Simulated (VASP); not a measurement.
# RbBi2 (Fd-3m) in VASP: a series of runs

Aim: see how the results for RbBi2 move with the level of theory and the settings. Levels: BLYP+D3(BJ), LDA, PBEsol+D3(BJ). Tasks: single point, relaxation of cell and atoms.

Program: VASP 6.6.1. These are calculated values, not measurements. Logs are shortened: lines on timing, memory, paths and dates and some standing lists are left out, and cuts for length are marked.

## 1. The cell of the first run

The structure is cubic, space group Fd-3m (No. 227). Conventional cell: a = 9.590 Å, b = 9.590 Å, c = 9.590 Å, α = 90.00°, β = 90.00°, γ = 90.00°. Rb (site symmetry -43m) has 12 Bi at 3.98 Å and 4 Rb at 4.15 Å within 5.2 Å. Within 4.5 Å of Bi (site symmetry -3m) lie 6 Bi at 3.39 Å and 6 Rb at 3.98 Å.

## 2. Single point, BLYP+D3(BJ)

Input file INCAR:

```
SYSTEM = RbBi2
AGGAC = 1.0
AGGAX = 1.0
ALDAC = 0.0
ALDAX = 1.0
ALGO = Normal
EDIFF = 1E-6
ENCUT = 500
GGA = B5
GGA_COMPAT = .FALSE.
ISIF = 2
ISMEAR = -1
IVDW = 12
LASPH = .TRUE.
LCHARG = .TRUE.
LELF = .TRUE.
LREAL = .FALSE.
LVHAR = .TRUE.
LWAVE = .FALSE.
NBANDS = 48
NELM = 120
PREC = Accurate
SIGMA = 0.01
VDW_A1 = 0.4298
VDW_A2 = 4.2359
VDW_S6 = 1.0
VDW_S8 = 2.6996
```

Input file KPOINTS:

```
k-points
0
G
  5 5 5
  0 0 0
```

Input file POSCAR:

```
RbBi2
1.0
    0.0000000000      4.7948040808      4.7948040808
    4.7948040808      0.0000000000      4.7948040808
    4.7948040808      4.7948040808      0.0000000000
Rb Bi
2 4
Direct
    0.5000000000      0.5000000000      0.5000000000
    0.7500000000      0.7500000000      0.7500000000
    0.6250000000      0.1250000000      0.1250000000
    0.1250000000      0.1250000000      0.1250000000
    0.1250000000      0.1250000000      0.6250000000
    0.1250000000      0.6250000000      0.1250000000
```

Potentials or basis: VASP PAW PBE potentials, release 64 (Rb_sv, Bi_d).

On the command line:

```sh
$ cat potpaw_PBE.64/Rb_sv/POTCAR potpaw_PBE.64/Bi_d/POTCAR > POTCAR
$ mpirun -np 1 vasp_std > vasp.out
```

OUTCAR:

```text
SYSTEM = RbBi2
   EDIFF = 1E-6
   ENCUT = 500
   GGA = B5
   ISIF = 2
   ISMEAR = -1
   IVDW = 12
   LASPH = .TRUE.
   LREAL = .FALSE.
   NELM = 120
   PREC = Accurate
 IVDW          = 12

 ion  position               nearest neighbor table
   1  0.500  0.500  0.500-   5 3.98   6 3.98   3 3.98   5 3.98   3 3.98   6 3.98   4 3.98   4 3.98
                             4 3.98   3 3.98   5 3.98   6 3.98   2 4.15   2 4.15   2 4.15   2 4.15
   2  0.750  0.750  0.750-   3 3.98   6 3.98   3 3.98   5 3.98   5 3.98   6 3.98   6 3.98   4 3.98
                             3 3.98   4 3.98   4 3.98   5 3.98   1 4.15   1 4.15   1 4.15   1 4.15
   3  0.625  0.125  0.125-   4 3.39   5 3.39   6 3.39   4 3.39   5 3.39   6 3.39   2 3.98   1 3.98
                             2 3.98   1 3.98   1 3.98   2 3.98
   4  0.125  0.125  0.125-   3 3.39   5 3.39   6 3.39   5 3.39   6 3.39   3 3.39   1 3.98   2 3.98
                             1 3.98   2 3.98   1 3.98   2 3.98
   5  0.125  0.125  0.625-   4 3.39   3 3.39   4 3.39   6 3.39   6 3.39   3 3.39   1 3.98   2 3.98
                             1 3.98   2 3.98   1 3.98   2 3.98
   6  0.125  0.625  0.125-   4 3.39   5 3.39   3 3.39   4 3.39   5 3.39   3 3.39   1 3.98   2 3.98
                             1 3.98   2 3.98   1 3.98   2 3.98

  LATTYP: Found a face centered cubic cell.
 ALAT       =     9.5896081616

  Lattice vectors:

 A1 = (   0.0000000000,   4.7948040808,   4.7948040808)
 A2 = (   4.7948040808,   0.0000000000,   4.7948040808)
 A3 = (   4.7948040808,   4.7948040808,   0.0000000000)

Analysis of symmetry for initial positions (statically):
=====================================================================
 Subroutine PRICEL returns:
 Original cell was already a primitive cell.

 Routine SETGRP: Setting up the symmetry group for a
 face centered cubic supercell.

 Subroutine GETGRP returns: Found 48 space group operations
 (whereof 24 operations were pure point group operations)
 out of a pool of 48 trial point group operations.

The static configuration has the point symmetry T_d .
 The point group associated with its full space group is O_h .

Analysis of symmetry for dynamics (positions and initial velocities):
=====================================================================
 Subroutine PRICEL returns:
 Original cell was already a primitive cell.

 Routine SETGRP: Setting up the symmetry group for a
 face centered cubic supercell.

 Subroutine GETGRP returns: Found 48 space group operations
 (whereof 24 operations were pure point group operations)
 out of a pool of 48 trial point group operations.

The dynamic configuration has the point symmetry T_d .
 The point group associated with its full space group is O_h .

 Subroutine INISYM returns: Found 48 space group operations
[... 96 lines left out ...]
   ISIF   =      2    stress and relaxation
   ISYM   =      2    0-nonsym 1-usesym 2-fastsym
   POTIM  = 0.5000    time-step for ionic-motion
   TEBEG  =    0.0;   TEEND  =   0.0 temperature during run
   PSTRESS=    0.0 pullay stress
   NELECT =      78.0000    total number of electrons
   NUPDOWN=      -1.0000    fix difference up-down
   EMIN   =  10.00;   EMAX   =-10.00  energy-range for DOS
   EFERMI =   0.00;   METHOD = LEGACY
   ISMEAR =    -1;   SIGMA  =   0.01  broadening in eV -4-tet -1-fermi 0-gaus
   EFERMI_NEDOS =   21; number of points for ismear=-14 and -15
   IALGO  =     38    algorithm
   IMIX   =      4    mixing-type and parameters
     AMIX     =   0.40;   BMIX     =  1.00
     AMIX_MAG =   1.60;   BMIX_MAG =  1.00
  volume/ion in A,a.u.               =      36.74       247.96
  Fermi-wavevector in a.u.,A,eV,Ry     =   1.157867  2.188052 18.240745  1.340657
  Thomas-Fermi vector in A             =   2.294475
   LORBIT       =      0    0 simple, 1 ext, 2 COOP (PROOUT), +10 PAW based schemes
   GGA     = B5    functional components
   LHFCALC =     F    Hartree Fock is set to
   AEXX    =    0.0000 exact exchange contribution
   IVDW    =    12    specifies the selected vdW correction
   LEPSILON=     F    determine dielectric tensor
   LRPA    =     F    only Hartree local field effects (RPA)
 non-spin polarized calculation
  energy-cutoff  :      500.00
  volume of cell :      220.47
 maximum number of plane-waves:      5622
 NGX is ok and might be reduce to    50
   NGX = 25   NGY = 25   NGZ = 25

 number of electron      78.0000012 magnetization

 Free energy of the ion-electron system (eV)
  ---------------------------------------------------
  ext. energy  EPLUGINS =         0.00000000
  ---------------------------------------------------
  free energy    TOTEN  =       -15.45303977 eV

  energy without entropy =      -15.44620830  energy(sigma->0) =      -15.44962403

 E-fermi :   5.2818     XC(G=0):  -8.3921

 val. band max:        5.2758072661   @ k =   0.4000   0.2000   0.0000
 cond. band min:       5.2916626615   @ k =   0.4000   0.0000   0.0000
 fundamental gap:      0.0158553954
 Fermi energy:         5.2818424323

 k-point     1 :       0.0000    0.0000    0.0000
  band No.  band energies     occupation
      1     -22.6329      2.00000
      2     -22.5975      2.00000
      3     -17.5535      2.00000
      4     -17.4780      2.00000
      5     -17.4780      2.00000
      6     -17.4780      2.00000
[... 499 lines left out ...]
     47       9.0864      0.00000
     48       9.5637      0.00000

------------------------ aborting loop because EDIFF is reached ----------------------------------------

 Edisp (eV)   -5.20120

 E8    (eV) :    -4.1013

  FORCE on cell =-STRESS in cart. coord.  units (eV):
  Direction    XX          YY          ZZ          XY          YZ          ZX
  --------------------------------------------------------------------------------------
  -------------------------------------------------------------------------------------
  Total       0.06828     0.06828     0.06828    -0.00000     0.00000     0.00000
  in kB       0.49621     0.49621     0.49621    -0.00000     0.00000     0.00000
  external pressure =        0.50 kB  Pullay stress =        0.00 kB

 VOLUME and BASIS-vectors are now :
 -----------------------------------------------------------------------------
  energy-cutoff  :      500.00
  volume of cell :      220.47
      direct lattice vectors                 reciprocal lattice vectors
     0.000000000  4.794804081  4.794804081    -0.104279548  0.104279548  0.104279548
     4.794804081  0.000000000  4.794804081     0.104279548 -0.104279548  0.104279548
     4.794804081  4.794804081  0.000000000     0.104279548  0.104279548 -0.104279548

 POSITION                                       TOTAL-FORCE (eV/Angst)
 -----------------------------------------------------------------------------------
      4.79480      4.79480      4.79480        -0.000000     -0.000000     -0.000000
      7.19221      7.19221      7.19221         0.000000      0.000000      0.000000
      1.19870      3.59610      3.59610         0.000000     -0.000000     -0.000000
      1.19870      1.19870      1.19870         0.000000     -0.000000     -0.000000
      3.59610      3.59610      1.19870         0.000000     -0.000000     -0.000000
      3.59610      1.19870      3.59610         0.000000      0.000000     -0.000000
 -----------------------------------------------------------------------------------
    total drift:                                0.000000      0.000000      0.000000

  FREE ENERGIE OF THE ION-ELECTRON SYSTEM (eV)
  ---------------------------------------------------
  free  energy   TOTEN  =       -20.6542425740 eV

  energy  without entropy=      -20.6474111061  energy(sigma->0) =      -20.65082684
```

stdout:

```text
POSCAR found type information on POSCAR RbBi
 POSCAR found :  2 types and       6 ions
 scaLAPACK will be used
 -----------------------------------------------------------------------------
|                                                                             |
|                                                                             |
|     You enforced a specific xc type in the INCAR file but a different       |
|     I HOPE YOU KNOW WHAT YOU ARE DOING!                                     |
|                                                                             |
 -----------------------------------------------------------------------------

 LDA part: xc-table for (Slater(with rela. corr.)+VWN5), standard interpolation
 POSCAR, INCAR and KPOINTS ok, starting setup
 FFT: planning ... GRIDC
 FFT: planning ... GRID_SOFT
 FFT: planning ... GRID
 WAVECAR not read
 entering main loop
```

It took 83 s on 1 thread of Intel Xeon 6975P-C (Granite Rapids), shared host; peak memory 0.38 GiB.

What came out:

* Free energy: -20.6542 eV
* Pressure: 0.0 GPa
* Band gap on the k mesh: zero (bands 39 and 40 overlap by 1.79 eV)
* Dispersion energy per atom: -0.867 eV

Caveat: the PAW data sets were made with another functional, which shifts forces and pressure a little; spin-orbit coupling is left out, which moves the levels of the heavy elements.

## 3. Relaxation of cell and atoms, LDA

This run uses another cell than the first one, of 36.90 Å³/atom.

Input file INCAR:

```
SYSTEM = RbBi2
ALGO = Normal
EDIFF = 1E-7
EDIFFG = -0.01
ENCUT = 500
GGA = CA
GGA_COMPAT = .FALSE.
IBRION = 2
ISIF = 3
ISMEAR = -1
LASPH = .TRUE.
LCHARG = .FALSE.
LREAL = .FALSE.
LWAVE = .FALSE.
NELM = 120
NELMIN = 4
NSW = 80
PREC = Accurate
SIGMA = 0.01
```

KPOINTS is that of step 2.

Changes to POSCAR since step 2:

```diff
@@ -2,5 +2,5 @@
 1.0
-    0.0000000000      4.7948040808      4.7948040808
-    4.7948040808      0.0000000000      4.7948040808
-    4.7948040808      4.7948040808      0.0000000000
+    0.0000000000      4.8013900000      4.8013900000
+    4.8013900000      0.0000000000      4.8013900000
+    4.8013900000      4.8013900000      0.0000000000
 Rb Bi
```

Potentials or basis: VASP PAW LDA potentials, release 64 (Rb_sv, Bi_d).

On the command line:

```sh
$ cat potpaw_LDA.64/Rb_sv/POTCAR potpaw_LDA.64/Bi_d/POTCAR > POTCAR
$ mpirun -np 1 vasp_std > vasp.out
```

Run time: 1.9 min. Hardware: 1 thread of Intel Xeon 6975P-C (Granite Rapids), shared host; peak memory 0.3 GiB.

It converged, with:

| Quantity | Value |
| --- | --- |
| Free energy | -22.1826 eV |
| Relaxed volume | 35.00 Å³/atom |
| Relaxed cell | a = 6.672 Å, b = 6.672 Å, c = 6.672 Å, α = 60.00°, β = 60.00°, γ = 60.00° |
| Space group after relaxing (to 0.1 Å) | Fd-3m (No. 227) |
| Energy gained by relaxing | 9.6 meV/atom |
| Ionic steps | 2 |
| Pressure after relaxing | 0.0 GPa |
| Band gap on the k mesh | zero (bands 39 and 40 overlap by 1.78 eV) |

The path:
```
step  energy change (eV)  largest force (eV/Å)  pressure (GPa)  volume (Å³)
   1              0.0000                0.0000           -1.57       221.38
   2             -0.0577                0.0000            0.02       210.02
```

Final structure:
```
Rb Bi
1.0
     0.00000    4.71783    4.71783
     4.71783    0.00000    4.71783
     4.71783    4.71783    0.00000
Rb Bi
2 4
Direct
  0.50000 0.50000 0.50000
  0.75000 0.75000 0.75000
  0.62500 0.12500 0.12500
  0.12500 0.12500 0.12500
  0.12500 0.12500 0.62500
  0.12500 0.62500 0.12500
```

Levels at points of the mesh, in eV from the Fermi level:
```csv
k point,band 35,band 36,band 37,band 38,band 39,band 40,band 41,band 42
"(0.00, 0.00, 0.00)",-3.32,-3.32,-2.41,-2.41,0.99,2.89,2.89,2.89
```

Caveat: spin-orbit coupling is left out, which moves the levels of the heavy elements.

## 4. Relaxation of cell and atoms, PBEsol+D3(BJ)

This run uses another cell than the first one, of 36.90 Å³/atom.

Input file INCAR:

```
ALGO = Normal
EDIFF = 1E-7
EDIFFG = -0.01
ENCUT = 500
GGA = PS
GGA_COMPAT = False
IBRION = 2
ISIF = 3
ISMEAR = -1
IVDW = 12
LASPH = True
LCHARG = False
LREAL = False
LWAVE = False
NELM = 120
NELMIN = 4
NSW = 80
PREC = Accurate
SIGMA = 0.01
```

Input file KPOINTS:

```
k-points
0
Gamma
  5 5 5
```

POSCAR is that of step 3.

Potentials or basis: VASP PAW PBE potentials, release 64 (Rb_sv, Bi_d).

On the command line:

```sh
$ cat potpaw_PBE.64/Rb_sv/POTCAR potpaw_PBE.64/Bi_d/POTCAR > POTCAR
$ mpirun -np 1 vasp_std > vasp.out
```

It took 2.5 min on 1 thread of Intel Xeon 6975P-C (Granite Rapids), shared host; peak memory 0.39 GiB.

It converged, with:

| Property | Result |
| --- | --- |
| Free energy | -23.3248 eV |
| Relaxed volume | 34.20 Å³/atom |
| Relaxed cell | a = 6.621 Å, b = 6.621 Å, c = 6.621 Å, α = 60.00°, β = 60.00°, γ = 60.00° |
| Space group after relaxing (to 0.1 Å) | Fd-3m (No. 227) |
| Energy gained by relaxing | 20.0 meV/atom |
| Ionic steps | 2 |
| Pressure after relaxing | 0.0 GPa |
| Band gap on the k mesh | zero (bands 39 and 40 overlap by 1.86 eV) |
| Dispersion energy per atom | -0.419 eV |

The path:
```tsv
step	energy change (eV)	largest force (eV/Å)	pressure (GPa)	volume (Å³)
1	0.0000	0.0000	-2.24	221.38
2	-0.1201	0.0000	0.04	205.22
```

Final structure:
```
CELL_PARAMETERS angstrom
0.00000 4.68166 4.68166
4.68166 0.00000 4.68166
4.68166 4.68166 0.00000
ATOMIC_POSITIONS crystal
Rb 0.50000 0.50000 0.50000
Rb 0.75000 0.75000 0.75000
Bi 0.62500 0.12500 0.12500
Bi 0.12500 0.12500 0.12500
Bi 0.12500 0.12500 0.62500
Bi 0.12500 0.62500 0.12500
```

Levels at points of the mesh, in eV from the Fermi level:
```
           k point  band 35  band 36  band 37  band 38  band 39  band 40  band 41  band 42
(0.00, 0.00, 0.00)    -3.42    -3.42    -2.49    -2.49     1.05     2.99     2.99     2.99
```

Caveat: the PAW data sets were made with another functional, which shifts forces and pressure a little; spin-orbit coupling is left out, which moves the levels of the heavy elements.

## 5. Summary

```tsv
task	level	potentials or basis	cell	gap on the mesh (eV)	pressure (GPa)	relaxed volume (Å³/atom)
single point	BLYP+D3(BJ)	VASP PAW PBE potentials, release 64 (Rb_sv, Bi_d)	a = 6.781 Å, angles 60.0°, 6 atoms	none	0.0	-
relaxation of cell and atoms	LDA	VASP PAW LDA potentials, release 64 (Rb_sv, Bi_d)	relaxed from a = 6.790 Å, angles 60.0°, 6 atoms	none	0.0	35.00
relaxation of cell and atoms	PBEsol+D3(BJ)	VASP PAW PBE potentials, release 64 (Rb_sv, Bi_d)	relaxed from a = 6.790 Å, angles 60.0°, 6 atoms	none	0.0	34.20
```

Alike in all rows: no spin polarisation; k mesh 5 × 5 × 5; cutoff (eV) 500; smearing fermi-dirac 0.01 eV.

Caveats: spin-orbit coupling is left out, which moves the levels of the heavy elements; the PAW data sets were made with another functional, which shifts forces and pressure a little (at least some runs).

Total energies depend on the potentials used, so only differences within one code and one set of settings carry meaning.

The gap in the log of VASP goes by the Fermi energy; the results here count the filled bands.